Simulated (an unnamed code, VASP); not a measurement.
# Cu2O (Cuprite): VASP beside the unnamed code, part 3 of 3

Aim: how closely do two programs agree when they are given the same cell, functional and k mesh? The cell is taken from a series of runs on this material, whose earlier steps may have relaxed, scaled, displaced or heated it; both programs get it as it stands.

VASP 6.6.1 and the unnamed code.

So far: The starting structure; the unnamed code: zone-centre phonons, LDA; VASP: zone-centre phonons, LDA.

## Step 3: VASP: zone-centre phonons, LDA (continued)

Level of this step: LDA, no spin polarisation; plane waves and PAW (Cu, O) (VASP).

Numbers of over 12 decimals in the logs are rounded to 6 here.

OUTCAR, selected parts (step 3):

```text
ion  position               nearest neighbor table
   1  0.250  0.250  0.250-   5 1.80   6 1.80
   2  0.250  0.750  0.750-   5 1.80   6 1.80
   3  0.750  0.750  0.250-   5 1.80   6 1.80
   4  0.750  0.250  0.750-   5 1.80   6 1.80
   5  0.000  0.000  0.000-   1 1.80   2 1.80   3 1.80   4 1.80
   6  0.500  0.500  0.500-   1 1.80   2 1.80   3 1.80   4 1.80

  LATTYP: Found a simple cubic cell.
 ALAT       =     4.1662921075

 Subroutine GETGRP returns: Found 48 space group operations
 (whereof 24 operations were pure point group operations)

The static configuration has the point symmetry T_d .
 The point group associated with its full space group is O_h .

 Found     35 irreducible k-points:

   k-points           NKPTS =     35   k-points in BZ     NKDIM =     35   number of bands    NBANDS=     34

   dimension x,y,z NGX =    36 NGY =   36 NGZ =   36
   dimension x,y,z NGXF=    72 NGYF=   72 NGZF=   72

   ENCUT  =  600.0 eV  44.10 Ry    6.64 a.u.   8.32  8.32  8.32*2*pi/ulx,y,z

   NELECT =      56.0000    total number of electrons

 k-points in reciprocal lattice and weights: Automatic mesh
   0.00000000  0.00000000  0.00000000       0.002
   0.12500000  0.00000000  0.00000000       0.012
   0.25000000  0.00000000  0.00000000       0.012
   0.37500000  0.00000000  0.00000000       0.012
   0.50000000  0.00000000  0.00000000       0.006
   0.12500000  0.12500000  0.00000000       0.023
   0.25000000  0.12500000  0.00000000       0.047
   0.37500000  0.12500000  0.00000000       0.047
   0.50000000  0.12500000  0.00000000       0.023
[...]
0.50000000  0.50000000  0.37500000       0.012
   0.50000000  0.50000000  0.50000000       0.002

 average (electrostatic) potential at core
       1 -66.4557       2 -66.4557       3 -66.4557       4 -66.4557       5 -72.6415
       6 -72.6415

  Total        0.5431935      0.5431935      0.5431935      0.0000000     -0.0000000      0.0000000
  in kB       12.0341658     12.0341658     12.0341658      0.0000000     -0.0000000      0.0000000
  external PRESSURE =      12.0341658 kB  Pullay stress =       0.0000000 kB

  energy-cutoff  :      600.00
  volume of cell :       72.32
[...]
2    -0.00000    -1.73337     0.00000
    3     0.00000    -0.00000    -1.73337

 Eigenvectors and eigenvalues of the dynamical matrix
 ----------------------------------------------------

   1 f  =   20.980720 THz   131.825753 2PiTHz  699.841495 cm-1    86.769248 meV
             X         Y         Z           dx          dy          dz
      1.041573  1.041573  1.041573     0.135675    0.155754    0.135536
      1.041573  3.124719  3.124719    -0.133550    0.153907    0.133689
      3.124719  3.124719  1.041573     0.135675    0.155754   -0.135536
      3.124719  1.041573  3.124719    -0.133550    0.153907   -0.133689
      0.000000  0.000000  0.000000    -0.004227   -0.616076   -0.000000
      2.083146  2.083146  2.083146    -0.004227   -0.616076   -0.000000

   2 f  =   20.980720 THz   131.825753 2PiTHz  699.841495 cm-1    86.769248 meV
             X         Y         Z           dx          dy          dz
      1.041573  1.041573  1.041573    -0.134616   -0.134616   -0.154834
      1.041573  3.124719  3.124719     0.134616   -0.134616   -0.154834
      3.124719  3.124719  1.041573     0.134616    0.134616   -0.154834
      3.124719  1.041573  3.124719    -0.134616    0.134616   -0.154834
      0.000000  0.000000  0.000000     0.000000   -0.000000    0.616090
      2.083146  2.083146  2.083146     0.000000   -0.000000    0.616090

   3 f  =   20.980720 THz   131.825753 2PiTHz  699.841495 cm-1    86.769248 meV
             X         Y         Z           dx          dy          dz
      1.041573  1.041573  1.041573    -0.153907   -0.133550   -0.133689
      1.041573  3.124719  3.124719    -0.155754    0.135675    0.135536
      3.124719  3.124719  1.041573    -0.153907   -0.133550    0.133689
      3.124719  1.041573  3.124719    -0.155754    0.135675   -0.135536
      0.000000  0.000000  0.000000     0.616076   -0.004227    0.000000
      2.083146  2.083146  2.083146     0.616076   -0.004227   -0.000000

   4 f  =   17.133915 THz   107.655563 2PiTHz  571.525887 cm-1    70.860147 meV
             X         Y         Z           dx          dy          dz
      1.041573  1.041573  1.041573    -0.000000   -0.000000   -0.000000
      1.041573  3.124719  3.124719     0.000000   -0.000000   -0.000000
      3.124719  3.124719  1.041573     0.000000    0.000000   -0.000000
      3.124719  1.041573  3.124719     0.000000   -0.000000   -0.000000
      0.000000  0.000000  0.000000    -0.132111   -0.082425    0.689748
      2.083146  2.083146  2.083146     0.132111    0.082425   -0.689748

   5 f  =   17.133915 THz   107.655563 2PiTHz  571.525887 cm-1    70.860147 meV
             X         Y         Z           dx          dy          dz
      1.041573  1.041573  1.041573    -0.000000    0.000000   -0.000000
      1.041573  3.124719  3.124719     0.000000   -0.000000   -0.000000
      3.124719  3.124719  1.041573    -0.000000    0.000000   -0.000000
      3.124719  1.041573  3.124719    -0.000000   -0.000000    0.000000
      0.000000  0.000000  0.000000     0.278730    0.636822    0.129487
      2.083146  2.083146  2.083146    -0.278730   -0.636822   -0.129487

   6 f  =   17.133915 THz   107.655563 2PiTHz  571.525887 cm-1    70.860147 meV
             X         Y         Z           dx          dy          dz
      1.041573  1.041573  1.041573    -0.000000   -0.000000    0.000000
      1.041573  3.124719  3.124719    -0.000000    0.000000    0.000000
      3.124719  3.124719  1.041573    -0.000000   -0.000000   -0.000000
      3.124719  1.041573  3.124719    -0.000000    0.000000   -0.000000
      0.000000  0.000000  0.000000     0.636283   -0.296080    0.086488
      2.083146  2.083146  2.083146    -0.636283    0.296080   -0.086488

   7 f  =   11.593980 THz    72.847125 2PiTHz  386.733546 cm-1    47.948827 meV
             X         Y         Z           dx          dy          dz
      1.041573  1.041573  1.041573    -0.288675   -0.288675   -0.288675
      1.041573  3.124719  3.124719    -0.288675    0.288675    0.288675
      3.124719  3.124719  1.041573     0.288675    0.288675   -0.288675
      3.124719  1.041573  3.124719     0.288675   -0.288675    0.288675
      0.000000  0.000000  0.000000    -0.000000    0.000000   -0.000000
      2.083146  2.083146  2.083146     0.000000   -0.000000    0.000000

   8 f  =    4.502484 THz    28.289942 2PiTHz  150.186702 cm-1    18.620770 meV
             X         Y         Z           dx          dy          dz
      1.041573  1.041573  1.041573     0.373306   -0.079886    0.251473
      1.041573  3.124719  3.124719    -0.349748    0.037501    0.368860
      3.124719  3.124719  1.041573     0.287754   -0.165439   -0.268642
      3.124719  1.041573  3.124719    -0.264196   -0.048052   -0.386029
      0.000000  0.000000  0.000000    -0.045378    0.246436    0.033072
      2.083146  2.083146  2.083146    -0.045378    0.246436    0.033072

   9 f  =    4.502484 THz    28.289942 2PiTHz  150.186702 cm-1    18.620770 meV
             X         Y         Z           dx          dy          dz
      1.041573  1.041573  1.041573    -0.006306   -0.323470   -0.376273
      1.041573  3.124719  3.124719     0.135372    0.319650    0.266847
      3.124719  3.124719  1.041573     0.020555   -0.296608    0.381664
      3.124719  1.041573  3.124719     0.108511    0.346512   -0.261456
      0.000000  0.000000  0.000000    -0.248607   -0.044384   -0.010384
      2.083146  2.083146  2.083146    -0.248607   -0.044384   -0.010384

  10 f  =    4.502484 THz    28.289942 2PiTHz  150.186702 cm-1    18.620770 meV
             X         Y         Z           dx          dy          dz
      1.041573  1.041573  1.041573    -0.280466   -0.327176    0.115058
      1.041573  3.124719  3.124719     0.278225   -0.338343    0.103892
      3.124719  3.124719  1.041573     0.367197    0.320487    0.014919
      3.124719  1.041573  3.124719    -0.369438    0.309320    0.026086
      0.000000  0.000000  0.000000     0.004317    0.034394   -0.250363
      2.083146  2.083146  2.083146     0.004317    0.034394   -0.250363

  11 f  =    2.533798 THz    15.920324 2PiTHz   84.518411 cm-1    10.478943 meV
             X         Y         Z           dx          dy          dz
      1.041573  1.041573  1.041573     0.406380   -0.169400   -0.236979
      1.041573  3.124719  3.124719     0.406380    0.169400    0.236979
      3.124719  3.124719  1.041573    -0.406380    0.169400   -0.236979
      3.124719  1.041573  3.124719    -0.406380   -0.169400    0.236979
      0.000000  0.000000  0.000000    -0.000000    0.000000    0.000000
      2.083146  2.083146  2.083146    -0.000000    0.000000    0.000000

  12 f  =    2.533798 THz    15.920324 2PiTHz   84.518411 cm-1    10.478943 meV
             X         Y         Z           dx          dy          dz
      1.041573  1.041573  1.041573    -0.039017    0.371444   -0.332427
      1.041573  3.124719  3.124719    -0.039017   -0.371444    0.332427
      3.124719  3.124719  1.041573     0.039017   -0.371444   -0.332427
      3.124719  1.041573  3.124719     0.039017    0.371444    0.332427
      0.000000  0.000000  0.000000    -0.000000    0.000000   -0.000000
      2.083146  2.083146  2.083146    -0.000000    0.000000   -0.000000

  13 f  =    1.930844 THz    12.131849 2PiTHz   64.406015 cm-1     7.985325 meV
             X         Y         Z           dx          dy          dz
      1.041573  1.041573  1.041573    -0.208480    0.300530   -0.092051
      1.041573  3.124719  3.124719     0.208480   -0.282814    0.491294
      3.124719  3.124719  1.041573    -0.190764    0.282814    0.092051
      3.124719  1.041573  3.124719     0.190764   -0.300530   -0.491294
      0.000000  0.000000  0.000000     0.000000    0.000000    0.000000
      2.083146  2.083146  2.083146     0.000000    0.000000    0.000000
    [... 43 further lines ...]
      0.000000  0.000000  0.000000    -0.000588    0.001097    0.237798
      2.083146  2.083146  2.083146    -0.000588    0.001097    0.237798

 MACROSCOPIC STATIC DIELECTRIC TENSOR IONIC CONTRIBUTION
 ------------------------------------------------------
           1.097871     0.000000    -0.000000
          -0.000000     1.097871    -0.000000
          -0.000000    -0.000000     1.097871
 ------------------------------------------------------

 ELASTIC MODULI CONTR FROM IONIC RELAXATION (kBar)
 Direction    XX          YY          ZZ          XY          YZ          ZX
 --------------------------------------------------------------------------------
 XX          -0.0000      0.0000      0.0000      0.0000     -0.0000     -0.0000
 YY           0.0000     -0.0000      0.0000      0.0000      0.0000      0.0000
 ZZ           0.0000      0.0000     -0.0000     -0.0000      0.0000     -0.0000
 XY           0.0000      0.0000     -0.0000   -862.0509      0.0000     -0.0000
 YZ          -0.0000      0.0000      0.0000      0.0000   -862.0509     -0.0000
 ZX          -0.0000      0.0000     -0.0000     -0.0000     -0.0000   -862.0509
 --------------------------------------------------------------------------------

 PIEZOELECTRIC TENSOR IONIC CONTR  for field in x, y, z        (C/m^2)
          XX          YY          ZZ          XY          YZ          ZX
  --------------------------------------------------------------------------------
  x     0.00000    -0.00000     0.00000     0.00000     0.00000     0.00000
  y    -0.00000    -0.00000     0.00000     0.00000    -0.00000     0.00000
  z    -0.00000    -0.00000     0.00000     0.00000     0.00000     0.00000
```

With a direct gap this small, the dielectric response converges slowly with the mesh, so tensor and charges are uncertain; a mesh that holds the point of the least gap tends to give too large a tensor.

## Step 4: Side by side

Known differences besides the potentials themselves: the two LDA forms differ slightly; fixed occupations in the unnamed code, narrow Gaussian smearing in VASP; VASP's response is taken on the typed mesh, the unnamed code refines its own for the field response alone; the data sets hold 88 valence electrons in the unnamed code (on its default PAW (the set named soft_2) files) and 56 in VASP; the cutoff is 420 eV in the unnamed code and 600 eV in VASP; VASP's log shows a relativistic correction to its local exchange, the unnamed code's none. Total energies have different zeros and are not compared.

Compared:

| quantity | unnamed code | VASP | difference |
| --- | --- | --- | --- |
| ε∞ xx | 9.93 | 10.29 | -3.42 % |
| ε∞ yy | 9.93 | 10.29 | -3.42 % |
| ε∞ zz | 9.93 | 10.29 | -3.42 % |
| Born charge of Cu1 (mean of the diagonal) (e) | 0.84 | 0.87 | -0.02 |
| Born charge of O5 (mean of the diagonal) (e) | -1.69 | -1.73 | +0.05 |
| optical mode 1 to 3 (cm⁻¹) | 63.4 | 64.4 | -1.58 % |
| optical mode 4 to 5 (cm⁻¹) | 83.3 | 84.5 | -1.41 % |
| optical mode 6 to 8 (cm⁻¹) | 152.1 | 150.2 | +1.28 % |
| optical mode 9 (cm⁻¹) | 376.6 | 386.7 | -2.63 % |
| optical mode 10 to 12 (cm⁻¹) | 561.5 | 571.5 | -1.75 % |
| optical mode 13 to 15 (cm⁻¹) | 685.2 | 699.8 | -2.10 % |

Modes are paired by rising frequency, not by their patterns, so a pair may set unlike modes beside each other; they are those without the splitting of longitudinal modes.

## Step 5: Summary of results

| Quantity | Value |
| --- | --- |
| r.m.s. difference of the optical zone-centre modes, each program's sorted by frequency (zone-centre phonons, LDA) | 8.4 cm⁻¹ |
| difference in ε∞ xx (zone-centre phonons, LDA) | -3.4 % |

What this shows: The r.m.s. difference of the optical zone-centre modes, each program's sorted by frequency is 8.4 cm⁻¹ (zone-centre phonons, LDA). The data sets hold unlike numbers of valence electrons (88 in the unnamed code and 56 in VASP), so part of the differences may come from the potentials. Among the rows given in per cent, the largest difference of the zone-centre phonons, LDA pair is in ε∞ xx, -3.4 %. How closely two codes agree says nothing of how well the functional describes the real material.

Measured cost of the runs behind these results (LDA, Cu2O, 6 atoms, k-mesh 8×8×8), on shared hosts:

| program | run | cutoff | hardware | wall time |
| --- | --- | --- | --- | --- |
| VASP | DFPT phonons and dielectric response | 600 eV | 2 MPI ranks of Intel Xeon Platinum 8488C (Sapphire Rapids) | not given |
| unnamed code | DFPT phonons | 420 eV | 4 threads of Arm Neoverse V2 | 1.7 min |

[Lines on the potential files, build, host, timing and source positions are cut from VASP's logs without a mark.]

[Logs are printed without paths, hosts, clocks, repeated set-up lines and the standing remarks that a program may print on its own settings, such as how far it seeks lower states.]

[Hosts, paths, dates, database ids (printed as entryN), source tags and the programs' standing remarks are cut or masked in the printed files.]

[VASP runs that did not converge can be left out without a line of their own.]
